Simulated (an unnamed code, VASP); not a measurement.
# GaSb in two plane-wave programs, part 4 of 4

Wanted: the spread between two codes on one cell, functional and k mesh. The structure shown is the end of the unnamed-code relaxation below.

VASP 6.6.1 and the unnamed code.

So far. Step 6 (VASP: single point, LDA, pair 2): The run ends at a pressure of -0.69 GPa, with forces up to 2.1e-4 eV/Å.

## 8. The unnamed code: relaxation, LDA

Level of this step: the unnamed code beside VASP: Kohn-Sham DFT, plane waves, LDA (unnamed code).

This run makes the geometry at which the two programs are then compared. The cell compared in this pair holds 56.44 Å³, against 56.22 Å³ for the pair before.

The structure compared here is the end of the unnamed-code relaxation.

Contents of input.yaml:

```yaml
crystal:
  lattice:
    - [0.0614029002, 3.0841395607, 2.9828837321]
    - [3.0841395607, 0.0614029002, 2.9828837321]
    - [3.1455424609, 3.1455424609, 0.0]
  atoms:
    - { symbol: Ga, position: [-0.0022206108, -0.0022206108, 0.0022573049] }
    - { symbol: Sb, position: [0.7522206108, 0.7522206108, 0.7477426951] }
  conventional_axes: [[0, 0, 1], [1, -1, 0], [1, 1, -1]]
kpoints:
  mp_grid: { grid: [12, 12, 12], shift: [0.5, 0.5, 0.5] }
hamiltonian:
  xc: lda
  pseudopotentials: { kind: paw, paw: { folder: soft_1 }, xc_functional: pbe }
scf:
  occupations: { method: gaussian, width: 0.015 }
output:
  forces: true
  stress: true
  eigenvalues: true
relax:
  adjacent_minimum: "off"
  f_tol: 0.001
  max_steps: 60
  cell: { stress_tol: 0.01, fix: [a, angles] }
```

Run with:

```console
$ dft run input.yaml --threads 4 --pin off --max-ram 10240MiB --backend cpu --events-out ev --progress --plain --runs-dir out
```

Numbers of over 12 decimals in the logs are rounded to 6 here.

The log of the run:

```text
[...]
Crystal: 2 atoms, lattice volume = 56.723 Å³
Basis set: ecut = 420 eV, 1109 PW (Γ)
Bands: 18, of which v1, the nominal top of the filled ones, is band 14 counted from 1 (13 counted from 0)
Symmetry: 2 space group operations
[...]
k-points: 468 of 1728 (time reversal used)
[...]
--- Relaxed structure (4 steps of the walk, 4 accepted, 1 SCFs on fresh bases) ---
[...]
cell:  # Å, volume = 56.4384 Å³
    - [0.061484, 3.084058, 2.968059]
    - [3.084058, 0.061484, 2.968059]
    - [3.145542, 3.145542, -1.1636931246418401e-18]
  atoms:
    - { symbol: Ga, position: [-0.00293196, -0.00293196, 0.00296973] }
    - { symbol: Sb, position: [0.752932, 0.752932, 0.747030] }
[key lines of the parts left out:]
SCF converged after 7 iterations
Free energy (F): -10043.100574 eV
Fermi energy:    7.860614 eV
P = ⅓ Tr σ = -1.0500 GPa (-10.500 kbar)
```

Elapsed: 42 s, on 4 threads of Intel Xeon Platinum 8375C at 2.90GHz (Ice Lake), shared host; peak memory 0.85 GiB.

## 9. VASP: single point, LDA, pair 3

The same cell, functional (in two slightly different forms), mesh and smearing now go to VASP, with its own data sets.

Contents of INCAR:

```
SYSTEM = GaSb
PREC = Accurate
ENCUT = 500
EDIFF = 1E-06
NELM = 120
ISMEAR = 0
SIGMA = 0.015
LREAL = .FALSE.
ALGO = Normal
GGA = CA
NBANDS = 15
LORBIT = 11
LWAVE = .FALSE.
LCHARG = .FALSE.
ISIF = 2
ISYM = 2
LASPH = .TRUE.
GGA_COMPAT = .FALSE.
EFERMI = MIDGAP
KPAR = 2
```

Contents of POSCAR:

```
GaSb
1.0
    0.0614844625      3.0840579984      2.9680593930
    3.0840579984      0.0614844625      2.9680593930
    3.1455424609      3.1455424609      0.0000000000
Ga Sb
1 1
Direct
    0.9970680416      0.9970680416      0.0029697317
    0.7529319584      0.7529319584      0.7470302683
```

Contents of KPOINTS:

```
Points of the shifted mesh
1728
Reciprocal
 0.0416666667  0.0416666667  0.0416666667 1
 0.0416666667  0.0416666667  0.1250000000 1
 0.0416666667  0.0416666667  0.2083333333 1
 0.0416666667  0.0416666667  0.2916666667 1
 0.0416666667  0.0416666667  0.3750000000 1
 0.0416666667  0.0416666667  0.4583333333 1
 0.0416666667  0.0416666667  0.5416666667 1
 0.0416666667  0.0416666667  0.6250000000 1
 0.0416666667  0.0416666667  0.7083333333 1
 0.0416666667  0.0416666667  0.7916666667 1
 0.0416666667  0.0416666667  0.8750000000 1
 0.0416666667  0.0416666667  0.9583333333 1
 0.0416666667  0.1250000000  0.0416666667 1
 0.0416666667  0.1250000000  0.1250000000 1
 0.0416666667  0.1250000000  0.2083333333 1
 0.0416666667  0.1250000000  0.2916666667 1
 0.0416666667  0.1250000000  0.3750000000 1
 0.0416666667  0.1250000000  0.4583333333 1
 0.0416666667  0.1250000000  0.5416666667 1
 0.0416666667  0.1250000000  0.6250000000 1
 0.0416666667  0.1250000000  0.7083333333 1
 0.0416666667  0.1250000000  0.7916666667 1
 0.0416666667  0.1250000000  0.8750000000 1
 0.0416666667  0.1250000000  0.9583333333 1
 0.0416666667  0.2083333333  0.0416666667 1
 0.0416666667  0.2083333333  0.1250000000 1
 0.0416666667  0.2083333333  0.2083333333 1
 0.0416666667  0.2083333333  0.2916666667 1
 0.0416666667  0.2083333333  0.3750000000 1
 0.0416666667  0.2083333333  0.4583333333 1
 0.0416666667  0.2083333333  0.5416666667 1
 0.0416666667  0.2083333333  0.6250000000 1
 0.0416666667  0.2083333333  0.7083333333 1
 0.0416666667  0.2083333333  0.7916666667 1
 0.0416666667  0.2083333333  0.8750000000 1
 0.0416666667  0.2083333333  0.9583333333 1
 0.0416666667  0.2916666667  0.0416666667 1
 0.0416666667  0.2916666667  0.1250000000 1
 0.0416666667  0.2916666667  0.2083333333 1
 0.0416666667  0.2916666667  0.2916666667 1
 0.0416666667  0.2916666667  0.3750000000 1
 0.0416666667  0.2916666667  0.4583333333 1
 0.0416666667  0.2916666667  0.5416666667 1
 0.0416666667  0.2916666667  0.6250000000 1
 0.0416666667  0.2916666667  0.7083333333 1
 0.0416666667  0.2916666667  0.7916666667 1
 0.0416666667  0.2916666667  0.8750000000 1
 0.0416666667  0.2916666667  0.9583333333 1
 0.0416666667  0.3750000000  0.0416666667 1
 0.0416666667  0.3750000000  0.1250000000 1
 0.0416666667  0.3750000000  0.2083333333 1
 0.0416666667  0.3750000000  0.2916666667 1
 0.0416666667  0.3750000000  0.3750000000 1
 0.0416666667  0.3750000000  0.4583333333 1
 0.0416666667  0.3750000000  0.5416666667 1
 0.0416666667  0.3750000000  0.6250000000 1
 0.0416666667  0.3750000000  0.7083333333 1
 0.0416666667  0.3750000000  0.7916666667 1
 0.0416666667  0.3750000000  0.8750000000 1
 0.0416666667  0.3750000000  0.9583333333 1
 0.0416666667  0.4583333333  0.0416666667 1
 0.0416666667  0.4583333333  0.1250000000 1
 0.0416666667  0.4583333333  0.2083333333 1
 0.0416666667  0.4583333333  0.2916666667 1
 0.0416666667  0.4583333333  0.3750000000 1
 0.0416666667  0.4583333333  0.4583333333 1
 0.0416666667  0.4583333333  0.5416666667 1
 0.0416666667  0.4583333333  0.6250000000 1
 0.0416666667  0.4583333333  0.7083333333 1
 0.0416666667  0.4583333333  0.7916666667 1
 0.0416666667  0.4583333333  0.8750000000 1
 0.0416666667  0.4583333333  0.9583333333 1
 0.0416666667  0.5416666667  0.0416666667 1
 0.0416666667  0.5416666667  0.1250000000 1
 0.0416666667  0.5416666667  0.2083333333 1
 0.0416666667  0.5416666667  0.2916666667 1
 0.0416666667  0.5416666667  0.3750000000 1
 0.0416666667  0.5416666667  0.4583333333 1
 0.0416666667  0.5416666667  0.5416666667 1
 0.0416666667  0.5416666667  0.6250000000 1
 0.0416666667  0.5416666667  0.7083333333 1
 0.0416666667  0.5416666667  0.7916666667 1
 0.0416666667  0.5416666667  0.8750000000 1
 0.0416666667  0.5416666667  0.9583333333 1
 0.0416666667  0.6250000000  0.0416666667 1
 0.0416666667  0.6250000000  0.1250000000 1
 0.0416666667  0.6250000000  0.2083333333 1
 0.0416666667  0.6250000000  0.2916666667 1
 0.0416666667  0.6250000000  0.3750000000 1
 0.0416666667  0.6250000000  0.4583333333 1
 0.0416666667  0.6250000000  0.5416666667 1
 0.0416666667  0.6250000000  0.6250000000 1
 0.0416666667  0.6250000000  0.7083333333 1
 0.0416666667  0.6250000000  0.7916666667 1
 0.0416666667  0.6250000000  0.8750000000 1
 0.0416666667  0.6250000000  0.9583333333 1
 0.0416666667  0.7083333333  0.0416666667 1
 0.0416666667  0.7083333333  0.1250000000 1
 0.0416666667  0.7083333333  0.2083333333 1
 0.0416666667  0.7083333333  0.2916666667 1
 0.0416666667  0.7083333333  0.3750000000 1
 0.0416666667  0.7083333333  0.4583333333 1
 0.0416666667  0.7083333333  0.5416666667 1
 0.0416666667  0.7083333333  0.6250000000 1
 0.0416666667  0.7083333333  0.7083333333 1
 0.0416666667  0.7083333333  0.7916666667 1
 0.0416666667  0.7083333333  0.8750000000 1
 0.0416666667  0.7083333333  0.9583333333 1
 0.0416666667  0.7916666667  0.0416666667 1
 0.0416666667  0.7916666667  0.1250000000 1
 0.0416666667  0.7916666667  0.2083333333 1
 0.0416666667  0.7916666667  0.2916666667 1
[... 1390 lines left out ...]
 0.8750000000  0.4583333333  0.1250000000 1
 0.8750000000  0.4583333333  0.2083333333 1
 0.8750000000  0.4583333333  0.2916666667 1
 0.8750000000  0.4583333333  0.3750000000 1
 0.8750000000  0.4583333333  0.4583333333 1
 0.8750000000  0.4583333333  0.5416666667 1
 0.8750000000  0.4583333333  0.6250000000 1
 0.8750000000  0.4583333333  0.7083333333 1
 0.8750000000  0.4583333333  0.7916666667 1
 0.8750000000  0.4583333333  0.8750000000 1
 0.8750000000  0.4583333333  0.9583333333 1
 0.8750000000  0.5416666667  0.0416666667 1
 0.8750000000  0.5416666667  0.1250000000 1
 0.8750000000  0.5416666667  0.2083333333 1
 0.8750000000  0.5416666667  0.2916666667 1
 0.8750000000  0.5416666667  0.3750000000 1
 0.8750000000  0.5416666667  0.4583333333 1
 0.8750000000  0.5416666667  0.5416666667 1
 0.8750000000  0.5416666667  0.6250000000 1
 0.8750000000  0.5416666667  0.7083333333 1
 0.8750000000  0.5416666667  0.7916666667 1
 0.8750000000  0.5416666667  0.8750000000 1
 0.8750000000  0.5416666667  0.9583333333 1
 0.8750000000  0.6250000000  0.0416666667 1
 0.8750000000  0.6250000000  0.1250000000 1
 0.8750000000  0.6250000000  0.2083333333 1
 0.8750000000  0.6250000000  0.2916666667 1
 0.8750000000  0.6250000000  0.3750000000 1
 0.8750000000  0.6250000000  0.4583333333 1
 0.8750000000  0.6250000000  0.5416666667 1
 0.8750000000  0.6250000000  0.6250000000 1
 0.8750000000  0.6250000000  0.7083333333 1
 0.8750000000  0.6250000000  0.7916666667 1
 0.8750000000  0.6250000000  0.8750000000 1
 0.8750000000  0.6250000000  0.9583333333 1
 0.8750000000  0.7083333333  0.0416666667 1
 0.8750000000  0.7083333333  0.1250000000 1
 0.8750000000  0.7083333333  0.2083333333 1
 0.8750000000  0.7083333333  0.2916666667 1
 0.8750000000  0.7083333333  0.3750000000 1
 0.8750000000  0.7083333333  0.4583333333 1
 0.8750000000  0.7083333333  0.5416666667 1
 0.8750000000  0.7083333333  0.6250000000 1
 0.8750000000  0.7083333333  0.7083333333 1
 0.8750000000  0.7083333333  0.7916666667 1
 0.8750000000  0.7083333333  0.8750000000 1
 0.8750000000  0.7083333333  0.9583333333 1
 0.8750000000  0.7916666667  0.0416666667 1
 0.8750000000  0.7916666667  0.1250000000 1
 0.8750000000  0.7916666667  0.2083333333 1
 0.8750000000  0.7916666667  0.2916666667 1
 0.8750000000  0.7916666667  0.3750000000 1
 0.8750000000  0.7916666667  0.4583333333 1
 0.8750000000  0.7916666667  0.5416666667 1
 0.8750000000  0.7916666667  0.6250000000 1
 0.8750000000  0.7916666667  0.7083333333 1
 0.8750000000  0.7916666667  0.7916666667 1
 0.8750000000  0.7916666667  0.8750000000 1
 0.8750000000  0.7916666667  0.9583333333 1
 0.8750000000  0.8750000000  0.0416666667 1
 0.8750000000  0.8750000000  0.1250000000 1
 0.8750000000  0.8750000000  0.2083333333 1
 0.8750000000  0.8750000000  0.2916666667 1
 0.8750000000  0.8750000000  0.3750000000 1
 0.8750000000  0.8750000000  0.4583333333 1
 0.8750000000  0.8750000000  0.5416666667 1
 0.8750000000  0.8750000000  0.6250000000 1
 0.8750000000  0.8750000000  0.7083333333 1
 0.8750000000  0.8750000000  0.7916666667 1
 0.8750000000  0.8750000000  0.8750000000 1
 0.8750000000  0.8750000000  0.9583333333 1
 0.8750000000  0.9583333333  0.0416666667 1
 0.8750000000  0.9583333333  0.1250000000 1
 0.8750000000  0.9583333333  0.2083333333 1
 0.8750000000  0.9583333333  0.2916666667 1
 0.8750000000  0.9583333333  0.3750000000 1
 0.8750000000  0.9583333333  0.4583333333 1
 0.8750000000  0.9583333333  0.5416666667 1
 0.8750000000  0.9583333333  0.6250000000 1
 0.8750000000  0.9583333333  0.7083333333 1
 0.8750000000  0.9583333333  0.7916666667 1
 0.8750000000  0.9583333333  0.8750000000 1
 0.8750000000  0.9583333333  0.9583333333 1
 0.9583333333  0.0416666667  0.0416666667 1
 0.9583333333  0.0416666667  0.1250000000 1
 0.9583333333  0.0416666667  0.2083333333 1
 0.9583333333  0.0416666667  0.2916666667 1
 0.9583333333  0.0416666667  0.3750000000 1
 0.9583333333  0.0416666667  0.4583333333 1
 0.9583333333  0.0416666667  0.5416666667 1
 0.9583333333  0.0416666667  0.6250000000 1
 0.9583333333  0.0416666667  0.7083333333 1
 0.9583333333  0.0416666667  0.7916666667 1
 0.9583333333  0.0416666667  0.8750000000 1
 0.9583333333  0.0416666667  0.9583333333 1
 0.9583333333  0.1250000000  0.0416666667 1
 0.9583333333  0.1250000000  0.1250000000 1
 0.9583333333  0.1250000000  0.2083333333 1
 0.9583333333  0.1250000000  0.2916666667 1
 0.9583333333  0.1250000000  0.3750000000 1
 0.9583333333  0.1250000000  0.4583333333 1
 0.9583333333  0.1250000000  0.5416666667 1
 0.9583333333  0.1250000000  0.6250000000 1
 0.9583333333  0.1250000000  0.7083333333 1
 0.9583333333  0.1250000000  0.7916666667 1
 0.9583333333  0.1250000000  0.8750000000 1
 0.9583333333  0.1250000000  0.9583333333 1
 0.9583333333  0.2083333333  0.0416666667 1
 0.9583333333  0.2083333333  0.1250000000 1
 0.9583333333  0.2083333333  0.2083333333 1
 0.9583333333  0.2083333333  0.2916666667 1
 0.9583333333  0.2083333333  0.3750000000 1
 0.9583333333  0.2083333333  0.4583333333 1
 0.9583333333  0.2083333333  0.5416666667 1
 0.9583333333  0.2083333333  0.6250000000 1
 0.9583333333  0.2083333333  0.7083333333 1
 0.9583333333  0.2083333333  0.7916666667 1
 0.9583333333  0.2083333333  0.8750000000 1
 0.9583333333  0.2083333333  0.9583333333 1
 0.9583333333  0.2916666667  0.0416666667 1
 0.9583333333  0.2916666667  0.1250000000 1
 0.9583333333  0.2916666667  0.2083333333 1
 0.9583333333  0.2916666667  0.2916666667 1
 0.9583333333  0.2916666667  0.3750000000 1
 0.9583333333  0.2916666667  0.4583333333 1
 0.9583333333  0.2916666667  0.5416666667 1
 0.9583333333  0.2916666667  0.6250000000 1
 0.9583333333  0.2916666667  0.7083333333 1
 0.9583333333  0.2916666667  0.7916666667 1
 0.9583333333  0.2916666667  0.8750000000 1
 0.9583333333  0.2916666667  0.9583333333 1
 0.9583333333  0.3750000000  0.0416666667 1
 0.9583333333  0.3750000000  0.1250000000 1
 0.9583333333  0.3750000000  0.2083333333 1
 0.9583333333  0.3750000000  0.2916666667 1
 0.9583333333  0.3750000000  0.3750000000 1
 0.9583333333  0.3750000000  0.4583333333 1
 0.9583333333  0.3750000000  0.5416666667 1
 0.9583333333  0.3750000000  0.6250000000 1
 0.9583333333  0.3750000000  0.7083333333 1
 0.9583333333  0.3750000000  0.7916666667 1
 0.9583333333  0.3750000000  0.8750000000 1
 0.9583333333  0.3750000000  0.9583333333 1
 0.9583333333  0.4583333333  0.0416666667 1
 0.9583333333  0.4583333333  0.1250000000 1
 0.9583333333  0.4583333333  0.2083333333 1
 0.9583333333  0.4583333333  0.2916666667 1
 0.9583333333  0.4583333333  0.3750000000 1
 0.9583333333  0.4583333333  0.4583333333 1
 0.9583333333  0.4583333333  0.5416666667 1
 0.9583333333  0.4583333333  0.6250000000 1
 0.9583333333  0.4583333333  0.7083333333 1
 0.9583333333  0.4583333333  0.7916666667 1
 0.9583333333  0.4583333333  0.8750000000 1
 0.9583333333  0.4583333333  0.9583333333 1
 0.9583333333  0.5416666667  0.0416666667 1
 0.9583333333  0.5416666667  0.1250000000 1
 0.9583333333  0.5416666667  0.2083333333 1
 0.9583333333  0.5416666667  0.2916666667 1
 0.9583333333  0.5416666667  0.3750000000 1
 0.9583333333  0.5416666667  0.4583333333 1
 0.9583333333  0.5416666667  0.5416666667 1
 0.9583333333  0.5416666667  0.6250000000 1
 0.9583333333  0.5416666667  0.7083333333 1
 0.9583333333  0.5416666667  0.7916666667 1
 0.9583333333  0.5416666667  0.8750000000 1
 0.9583333333  0.5416666667  0.9583333333 1
 0.9583333333  0.6250000000  0.0416666667 1
 0.9583333333  0.6250000000  0.1250000000 1
 0.9583333333  0.6250000000  0.2083333333 1
 0.9583333333  0.6250000000  0.2916666667 1
 0.9583333333  0.6250000000  0.3750000000 1
 0.9583333333  0.6250000000  0.4583333333 1
 0.9583333333  0.6250000000  0.5416666667 1
 0.9583333333  0.6250000000  0.6250000000 1
 0.9583333333  0.6250000000  0.7083333333 1
 0.9583333333  0.6250000000  0.7916666667 1
 0.9583333333  0.6250000000  0.8750000000 1
 0.9583333333  0.6250000000  0.9583333333 1
 0.9583333333  0.7083333333  0.0416666667 1
 0.9583333333  0.7083333333  0.1250000000 1
 0.9583333333  0.7083333333  0.2083333333 1
 0.9583333333  0.7083333333  0.2916666667 1
 0.9583333333  0.7083333333  0.3750000000 1
 0.9583333333  0.7083333333  0.4583333333 1
 0.9583333333  0.7083333333  0.5416666667 1
 0.9583333333  0.7083333333  0.6250000000 1
 0.9583333333  0.7083333333  0.7083333333 1
 0.9583333333  0.7083333333  0.7916666667 1
 0.9583333333  0.7083333333  0.8750000000 1
 0.9583333333  0.7083333333  0.9583333333 1
 0.9583333333  0.7916666667  0.0416666667 1
 0.9583333333  0.7916666667  0.1250000000 1
 0.9583333333  0.7916666667  0.2083333333 1
 0.9583333333  0.7916666667  0.2916666667 1
 0.9583333333  0.7916666667  0.3750000000 1
 0.9583333333  0.7916666667  0.4583333333 1
 0.9583333333  0.7916666667  0.5416666667 1
 0.9583333333  0.7916666667  0.6250000000 1
 0.9583333333  0.7916666667  0.7083333333 1
 0.9583333333  0.7916666667  0.7916666667 1
 0.9583333333  0.7916666667  0.8750000000 1
 0.9583333333  0.7916666667  0.9583333333 1
 0.9583333333  0.8750000000  0.0416666667 1
 0.9583333333  0.8750000000  0.1250000000 1
 0.9583333333  0.8750000000  0.2083333333 1
 0.9583333333  0.8750000000  0.2916666667 1
 0.9583333333  0.8750000000  0.3750000000 1
 0.9583333333  0.8750000000  0.4583333333 1
 0.9583333333  0.8750000000  0.5416666667 1
 0.9583333333  0.8750000000  0.6250000000 1
 0.9583333333  0.8750000000  0.7083333333 1
 0.9583333333  0.8750000000  0.7916666667 1
 0.9583333333  0.8750000000  0.8750000000 1
 0.9583333333  0.8750000000  0.9583333333 1
 0.9583333333  0.9583333333  0.0416666667 1
 0.9583333333  0.9583333333  0.1250000000 1
 0.9583333333  0.9583333333  0.2083333333 1
 0.9583333333  0.9583333333  0.2916666667 1
 0.9583333333  0.9583333333  0.3750000000 1
 0.9583333333  0.9583333333  0.4583333333 1
 0.9583333333  0.9583333333  0.5416666667 1
 0.9583333333  0.9583333333  0.6250000000 1
 0.9583333333  0.9583333333  0.7083333333 1
 0.9583333333  0.9583333333  0.7916666667 1
 0.9583333333  0.9583333333  0.8750000000 1
 0.9583333333  0.9583333333  0.9583333333 1
```

Potentials, in the order of the species: Ga_d and Sb (LDA family, release 64).

Run with:

```console
$ mpirun -np 2 vasp_std
```

The log of the run:

```text
[... set-up lines as in an earlier step ...]
 entering main loop
       N       E                     dE             d eps       ncg     rms          rms(c)
DAV:   1     0.809098581826E+02    0.80910E+02   -0.84991E+03 52454   0.144E+03
DAV:   2    -0.244709615107E+01   -0.83357E+02   -0.80518E+02 60744   0.301E+02
DAV:   3    -0.866245938892E+01   -0.62154E+01   -0.61954E+01 62165   0.680E+01
DAV:   4    -0.877503845523E+01   -0.11258E+00   -0.11256E+00 64310   0.103E+01
[...]
DAV:  10    -0.865373520026E+01    0.61359E-05   -0.20032E-05 67386   0.384E-02    0.125E-02
DAV:  11    -0.865373777052E+01   -0.25703E-05   -0.41854E-06 59274   0.187E-02    0.485E-03
DAV:  12    -0.865373775558E+01    0.14937E-07   -0.18552E-07 38226   0.351E-03
   1 F= -.86537378E+01 E0= -.86537378E+01  d E =-.131060E-43
```

Hardware: 2 MPI ranks of Intel Xeon 6975P-C (Granite Rapids), shared host.

OUTCAR, selected parts (step 9):

```text
  Total       -0.4933979     -0.4933979      0.0590488     -0.5572199     -0.0028320     -0.0028320
  in kB      -14.0066060    -14.0066060      1.6762792    -15.8183871     -0.0803960     -0.0803961
  external PRESSURE =      -8.7789776 kB  Pullay stress =       0.0000000 kB

 POSITION                                       TOTAL-FORCE (eV/Angst)
 -----------------------------------------------------------------------------------
      3.14566      3.14566      5.91871        -0.000127     -0.000127     -0.003268
      4.71819      4.71819      4.46949         0.000127      0.000127      0.003268
 -----------------------------------------------------------------------------------
    total drift:                               -0.000001     -0.000001     -0.000151

  FREE ENERGIE OF THE ION-ELECTRON SYSTEM (eV)
  ---------------------------------------------------
  free  energy   TOTEN  =        -8.6537377556 eV

  energy  without entropy=       -8.6537377556  energy(sigma->0) =       -8.65373776

[... 1 part as in an earlier step ...]

[... 2 further parts left out ...]
[key lines of the parts left out:]
E-fermi :   5.0070
```

The run ends at a pressure of -0.88 GPa, with forces up to 0.0033 eV/Å.

## 10. Comparison

What differs besides the data sets and the points named for the pairs above, as far as they apply: the data sets hold 28 valence electrons in the unnamed code (on its PAW soft_1 files) and 18 in VASP. Total energies have different zeros and are not compared.

Compared:

```csv
quantity,unnamed code,VASP,difference
pressure (GPa),-1.05,-0.88,-0.17
gap on the k mesh (eV),0.274,0.286,-0.011
```

The largest component of a force difference here is 3 meV/Å. A gap on the mesh is an upper bound, since the band edges may lie between its points.

## 11. Results

```json
{
 "difference in gap on the k mesh (single point, LDA, pair 1)": "-0.014 eV",
 "difference in gap on the k mesh (single point, LDA, pair 2)": "-0.013 eV",
 "difference in gap on the k mesh (single point, LDA, pair 3)": "-0.011 eV"
}
```

The difference in gap on the k mesh is -0.014 eV (single point, LDA, pair 1), within the 0.08 eV picked in this series as the mark of a large difference. The data sets hold unlike numbers of valence electrons (28 in the unnamed code and 18 in VASP), so part of the differences may come from the potentials. 2 further pairs of this series are not shown here. Such differences can come from data sets, numerical settings and the points named under the comparisons, not from the functional's error against experiment.

[Lines on the potential files, build, host, timing and source positions are cut from VASP's logs without a mark.]

[Logs are printed without paths, hosts, clocks, repeated set-up lines and the standing remarks that a program may print on its own settings, such as how far it seeks lower states.]

[Hosts, paths, dates, database ids (printed as entryN), source tags and the programs' standing remarks are cut or masked in the printed files.]

[VASP runs that did not converge can be left out without a line of their own.]
